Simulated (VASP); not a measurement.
# RbMnSe2 (I-4m2) in VASP: further runs

RbMnSe2 is run at these levels: PBEsol; tasks: single point.

Everything below comes from runs of VASP 6.6.1. Logs are shortened: lines on timing, memory, paths and dates and some standing lists are left out, and cuts for length are marked.

## Step 1: The cell of the first run

The structure is tetragonal, space group I-4m2 (No. 119). Conventional cell: a = 3.624 Å, b = 3.624 Å, c = 12.668 Å, α = 90.00°, β = 90.00°, γ = 90.00°. Within 4.2 Å of Rb (site symmetry -4m2) lie 8 Se at 3.21 Å and 4 Rb at 3.62 Å and 4 Mn at 3.65 Å. Mn (site symmetry -4m2) has 4 Se at 2.19 Å within 2.9 Å. Se (site symmetry 2mm) has 2 Mn at 2.19 Å within 2.9 Å.

## Step 2: Single point, PBEsol (20.80 Å³/atom)

INCAR

```
ALGO = Normal ; EDIFF = 1E-6
ENCUT = 520 ; GGA = PS
ISIF = 2 ; ISMEAR = -1
LASPH = T ; LCHARG = F
LREAL = F ; LWAVE = F
NBANDS = 25 ; NELM = 100
PREC = Accurate ; SIGMA = 0.05
```

KPOINTS

```
k-points
0
Gamma
  10 10 10
```

POSCAR

```
RbMnSe2
1.0
   -1.8120909642      1.8120909642      6.3340855861
    1.8120909642     -1.8120909642      6.3340855861
    1.8120909642      1.8120909642     -6.3340855861
Rb Mn Se
1 1 2
Direct
    0.0000000000      0.0000000000      0.0000000000
    0.2500000000      0.7500000000      0.5000000000
    0.6525790000      0.6525790000      0.0000000000
    0.3474210000      0.3474210000      0.0000000000
```

Potentials or basis: VASP PAW PBE potentials, release 64 (Rb_sv, Mn_pv, Se).

Started as:

```bash
cat potpaw_PBE.64/Rb_sv/POTCAR potpaw_PBE.64/Mn_pv/POTCAR potpaw_PBE.64/Se/POTCAR > POTCAR
mpirun -np 1 vasp_std > vasp.out
```

OUTCAR:

```text
EDIFF = 1E-6
   ENCUT = 520
   GGA = PS
   ISIF = 2
   ISMEAR = -1
   LASPH = T
   LREAL = F
   NELM = 100
   PREC = Accurate

 ion  position               nearest neighbor table
   1  0.000  0.000  0.000-   3 3.21   4 3.21   3 3.21   4 3.21   3 3.21   4 3.21   4 3.21   3 3.21
                             2 3.65   2 3.65   2 3.65   2 3.65
   2  0.250  0.750  0.500-   4 2.19   3 2.19   4 2.19   3 2.19   1 3.65   1 3.65   1 3.65   1 3.65

   3  0.653  0.653  0.000-   2 2.19   2 2.19   1 3.21   1 3.21   1 3.21   1 3.21
   4  0.347  0.347  0.000-   2 2.19   2 2.19   1 3.21   1 3.21   1 3.21   1 3.21

  LATTYP: Found a body centered tetragonal cell.
 ALAT       =     3.6241819284
 C/A-ratio  =     3.4954567465

  Lattice vectors:

 A1 = (  -1.8120909642,   1.8120909642,   6.3340855861)
 A2 = (   1.8120909642,  -1.8120909642,   6.3340855861)
 A3 = (   1.8120909642,   1.8120909642,  -6.3340855861)

Analysis of symmetry for initial positions (statically):
=====================================================================
 Subroutine PRICEL returns:
 Original cell was already a primitive cell.

 Routine SETGRP: Setting up the symmetry group for a
 body centered tetragonal supercell.

 Subroutine GETGRP returns: Found  8 space group operations
 (whereof  8 operations were pure point group operations)
 out of a pool of 16 trial point group operations.

The static configuration has the point symmetry D_2d.

Analysis of symmetry for dynamics (positions and initial velocities):
=====================================================================
 Subroutine PRICEL returns:
 Original cell was already a primitive cell.

 Routine SETGRP: Setting up the symmetry group for a
 body centered tetragonal supercell.

 Subroutine GETGRP returns: Found  8 space group operations
 (whereof  8 operations were pure point group operations)
 out of a pool of 16 trial point group operations.

The dynamic configuration has the point symmetry D_2d.

 Subroutine INISYM returns: Found  8 space group operations
 (whereof  8 operations are pure point group operations),
 and found     1 'primitive' translations

----------------------------------------------------------------------------------------

                                     Primitive cell

  volume of cell :      83.1963

  direct lattice vectors                    reciprocal lattice vectors
    -1.812090964  1.812090964  6.334085586     0.000000000  0.275924338  0.078937992
     1.812090964 -1.812090964  6.334085586     0.275924338  0.000000000  0.078937992
     1.812090964  1.812090964 -6.334085586     0.275924338  0.275924338  0.000000000

  length of vectors
     6.832860860  6.832860860  6.832860860     0.286993810  0.286993810  0.390215941

  position of ions in fractional coordinates (direct lattice)
     0.000000000  0.000000000  0.000000000
     0.250000000  0.750000000  0.500000000
     0.652579000  0.652579000  0.000000000
     0.347421000  0.347421000  0.000000000

  ion indices of the primitive-cell ions
   primitive index   ion index
                 1           1
                 2           2
                 3           3
                 4           4

----------------------------------------------------------------------------------------

 KPOINTS: k-points

Automatic generation of k-mesh.
 Grid dimensions read from file:
 generate k-points for:   10   10   10

 Generating k-lattice:

  Cartesian coordinates                     Fractional coordinates (reciprocal lattice)
     0.000000000  0.027592434  0.007893799     0.100000000  0.000000000  0.000000000
     0.027592434  0.000000000  0.007893799     0.000000000  0.100000000  0.000000000
     0.027592434  0.027592434  0.000000000     0.000000000  0.000000000  0.100000000

  Length of vectors
     0.028699381  0.028699381  0.039021594

  Shift w.r.t. Gamma in fractional coordinates (k-lattice)
     0.000000000  0.000000000  0.000000000

 Subroutine IBZKPT returns following result:
 ===========================================

 Found    102 irreducible k-points:

 Following reciprocal coordinates:
            Coordinates               Weight
  0.000000  0.000000  0.000000      1.000000
  0.100000 -0.000000  0.000000      8.000000
  0.200000 -0.000000  0.000000      8.000000
  0.300000  0.000000  0.000000      8.000000
  0.400000  0.000000  0.000000      8.000000
  0.500000  0.000000  0.000000      4.000000
[... 16 lines left out ...]
  0.300000  0.300000  0.000000      8.000000
  0.400000  0.300000  0.000000     16.000000
 [... further k-points ...]
   k-points           NKPTS =    102   k-points in BZ     NKDIM =    102   number of bands    NBANDS=     25
   number of dos      NEDOS =    301   number of ions     NIONS =      4
   total plane-waves  NPLWV = 157464
   dimension x,y,z NGX =    54 NGY =   54 NGZ =   54
   dimension x,y,z NGXF=   108 NGYF=  108 NGZF=  108
   ions per type =               1   1   2
   NGX,Y,Z   is equivalent  to a cutoff of  13.14, 13.14, 13.14 a.u.
   NGXF,Y,Z  is equivalent  to a cutoff of  26.28, 26.28, 26.28 a.u.
 SYSTEM =  unknown system
   PREC   = accura    normal or accurate (medium, high low for compatibility)
   ISTART =      0    job   : 0-new  1-cont  2-samecut
   ICHARG =      2    charge: 1-file 2-atom 10-const
   ISPIN  =      1    spin polarized calculation?
   LNONCOLLINEAR =      F non collinear calculations
   LSORBIT =      F    spin-orbit coupling
   LASPH  =      T    aspherical Exc in radial PAW
   ENCUT  =  520.0 eV  38.22 Ry    6.18 a.u.  12.70 12.70 12.70*2*pi/ulx,y,z
   NELM   =    100;   NELMIN=  2; NELMDL= -5     # of ELM steps
   EDIFF  = 0.1E-05   stopping-criterion for ELM
   LREAL  =      F    real-space projection
   EDIFFG = 0.1E-04   stopping-criterion for IOM
   NSW    =      0    number of steps for IOM
   IBRION =     -1    ionic relax: 0-MD 1-quasi-New 2-CG
   NFREE  =      0    steps in history (QN), initial steepest desc. (CG)
   ISIF   =      2    stress and relaxation
   ISYM   =      2    0-nonsym 1-usesym 2-fastsym
   POTIM  = 0.5000    time-step for ionic-motion
   TEBEG  =    0.0;   TEEND  =   0.0 temperature during run
   PSTRESS=    0.0 pullay stress
   NELECT =      34.0000    total number of electrons
   NUPDOWN=      -1.0000    fix difference up-down
   EMIN   =  10.00;   EMAX   =-10.00  energy-range for DOS
   EFERMI =   0.00;   METHOD = LEGACY
   ISMEAR =    -1;   SIGMA  =   0.05  broadening in eV -4-tet -1-fermi 0-gaus
   EFERMI_NEDOS =   21; number of points for ismear=-14 and -15
   IALGO  =     38    algorithm
   IMIX   =      4    mixing-type and parameters
     AMIX     =   0.40;   BMIX     =  1.00
     AMIX_MAG =   1.60;   BMIX_MAG =  1.00
  volume/ion in A,a.u.               =      20.80       140.36
  Fermi-wavevector in a.u.,A,eV,Ry     =   1.214879  2.295789 20.081273  1.475932
  Thomas-Fermi vector in A             =   2.350285
   LORBIT       =      0    0 simple, 1 ext, 2 COOP (PROOUT), +10 PAW based schemes
   GGA     = PS    functional components
   LHFCALC =     F    Hartree Fock is set to
   AEXX    =    0.0000 exact exchange contribution
   IVDW    =     0    specifies the selected vdW correction
   LEPSILON=     F    determine dielectric tensor
   LRPA    =     F    only Hartree local field effects (RPA)
 non-spin polarized calculation
  energy-cutoff  :      520.00
  volume of cell :       83.20
 maximum number of plane-waves:      2258
 NGX is ok and might be reduce to    54
   NGX = 25   NGY = 25   NGZ = 25

 number of electron      34.0000004 magnetization

 Free energy of the ion-electron system (eV)
  ---------------------------------------------------
  ext. energy  EPLUGINS =         0.00000000
  ---------------------------------------------------
  free energy    TOTEN  =       -19.82933950 eV

  energy without entropy =      -19.79312549  energy(sigma->0) =      -19.81123249

 E-fermi :   4.7757     XC(G=0): -10.3398

 val. band max:        4.7750071646   @ k =  -0.4000   0.4000   0.3000
 cond. band min:       4.7825390184   @ k =  -0.3000   0.5000   0.2000
 fundamental gap:      0.0075318538
 Fermi energy:         4.7756584814

 k-point     1 :       0.0000    0.0000    0.0000
  band No.  band energies     occupation
      1     -43.0599      2.00000
      2     -43.0599      2.00000
      3     -42.8452      2.00000
      4     -22.3532      2.00000
      5      -9.6381      2.00000
      6      -8.9841      2.00000
[... 17 lines left out ...]
     24      10.2978      0.00000
     25      11.1005      0.00000

 k-point     2 :       0.1000   -0.0000    0.0000
  band No.  band energies     occupation
      1     -43.0609      2.00000
      2     -43.0598      2.00000
      3     -42.8451      2.00000
      4     -22.3437      2.00000
      5      -9.6108      2.00000
      6      -8.9287      2.00000
[... 17 lines left out ...]
     24      10.4932      0.00000
     25      11.4510      0.00000

 k-point     3 :       0.2000   -0.0000    0.0000
  band No.  band energies     occupation
      1     -43.0638      2.00000
      2     -43.0596      2.00000
      3     -42.8447      2.00000
      4     -22.3189      2.00000
      5      -9.5254      2.00000
      6      -8.8034      2.00000
[... 17 lines left out ...]
     24      10.8114      0.00000
     25      12.5714      0.00000

 k-point     4 :       0.3000    0.0000    0.0000
  band No.  band energies     occupation
      1     -43.0673      2.00000
      2     -43.0595      2.00000
      3     -42.8444      2.00000
      4     -22.2878      2.00000
      5      -9.3925      2.00000
      6      -8.6960      2.00000
[... 17 lines left out ...]
     24      11.4603      0.00000
     25      12.1240      0.00000

 k-point     5 :       0.4000    0.0000    0.0000
  band No.  band energies     occupation
      1     -43.0702      2.00000
      2     -43.0593      2.00000
      3     -42.8441      2.00000
      4     -22.2624      2.00000
      5      -9.2617      2.00000
      6      -8.6539      2.00000
[... 17 lines left out ...]
     24      11.4453      0.00000
     25      11.9468      0.00000

 k-point     6 :       0.5000    0.0000    0.0000
  band No.  band energies     occupation
      1     -43.0713      2.00000
      2     -43.0593      2.00000
      3     -42.8439      2.00000
      4     -22.2527      2.00000
      5      -9.2061      2.00000
      6      -8.6475      2.00000
[... 17 lines left out ...]
     24      11.1811      0.00000
     25      11.8491      0.00000
[... 393 lines left out ...]
 k-point    21 :      -0.3000    0.2000    0.0000
  band No.  band energies     occupation
      1     -43.0671      2.00000
      2     -43.0634      2.00000
      3     -42.8439      2.00000
      4     -22.2561      2.00000
      5      -9.2155      2.00000
      6      -8.5109      2.00000
[... 17 lines left out ...]
     24      11.1482      0.00000
     25      11.3303      0.00000

 k-point    22 :      -0.2000    0.2000    0.0000
  band No.  band energies     occupation
      1     -43.0636      2.00000
      2     -43.0636      2.00000
      3     -42.8443      2.00000
      4     -22.2860      2.00000
      5      -9.3622      2.00000
      6      -8.6502      2.00000
[... 17 lines left out ...]
     24      11.5137      0.00000
     25      11.5371      0.00000

 k-point    23 :       0.3000    0.3000    0.0000
  band No.  band energies     occupation
      1     -43.0669      2.00000
      2     -43.0669      2.00000
      3     -42.8435      2.00000
      4     -22.2273      2.00000
      5      -8.9262      2.00000
      6      -8.5388      2.00000
[... 17 lines left out ...]
     24      11.2207      0.00000
     25      11.9638      0.00000

 k-point    24 :       0.4000    0.3000    0.0000
  band No.  band energies     occupation
      1     -43.0697      2.00000
      2     -43.0667      2.00000
      3     -42.8432      2.00000
      4     -22.2038      2.00000
      5      -8.7252      2.00000
      6      -8.4608      2.00000
[... 17 lines left out ...]
     24      11.5192      0.00000
     25      11.9560      0.00000

 [... further k-points ...]

------------------------ aborting loop because EDIFF is reached ----------------------------------------

  FORCE on cell =-STRESS in cart. coord.  units (eV):
  Direction    XX          YY          ZZ          XY          YZ          ZX
  --------------------------------------------------------------------------------------
  -------------------------------------------------------------------------------------
  Total        6.0034069      6.0034069      5.1972607      0.0000000      0.0000000      0.0000000
  in kB      115.6124099    115.6124099    100.0878069      0.0000000      0.0000000      0.0000000
  external PRESSURE =     110.4375422 kB  Pullay stress =       0.0000000 kB

 VOLUME and BASIS-vectors are now :
 -----------------------------------------------------------------------------
  energy-cutoff  :      520.00
  volume of cell :       83.20
      direct lattice vectors                 reciprocal lattice vectors
    -1.812090964  1.812090964  6.334085586     0.000000000  0.275924338  0.078937992
     1.812090964 -1.812090964  6.334085586     0.275924338  0.000000000  0.078937992
     1.812090964  1.812090964 -6.334085586     0.275924338  0.275924338  0.000000000

 POSITION                                       TOTAL-FORCE (eV/Angst)
 -----------------------------------------------------------------------------------
      0.00000      0.00000      0.00000        -0.000000      0.000000     -0.000000
      1.81209      0.00000      3.16704        -0.000000      0.000000     -0.000000
      0.00000      0.00000      8.26698         0.000000     -0.000000     -0.008182
      0.00000      0.00000      4.40119         0.000000     -0.000000      0.008182
 -----------------------------------------------------------------------------------
    total drift:                               -0.000000      0.000000      0.000000

  FREE ENERGIE OF THE ION-ELECTRON SYSTEM (eV)
  ---------------------------------------------------
  free  energy   TOTEN  =       -19.8293394958 eV

  energy  without entropy=      -19.7931254883  energy(sigma->0) =      -19.81123249
```

Wall time 5.3 min (1 thread of Intel Xeon 6975P-C (Granite Rapids), shared host); peak memory 0.53 GiB.

What came out:

- Free energy: -19.8293 eV
- Pressure: 11.0 GPa
- Largest force: 0.008 eV/Å
- Band gap on the k mesh: zero (bands 17 and 18 overlap by 0.92 eV)

Forces on the atoms (eV/Å):
```
Rb   0.000  0.000  0.000
Mn   0.000  0.000  0.000
Se   0.000  0.000 -0.008
Se   0.000  0.000  0.008
```

Caveat: the cell stands under pressure; the PAW data sets were made with another functional, which shifts forces and pressure a little; the run has no spin polarisation; semilocal functionals often make such compounds metallic where correlation or magnetic order opens a gap, which also shifts bond lengths. With open d or f shells a metallic result of PBEsol can be an artefact of self-interaction; +U or a hybrid may open a gap.

(Continued in part 2 of 2.)
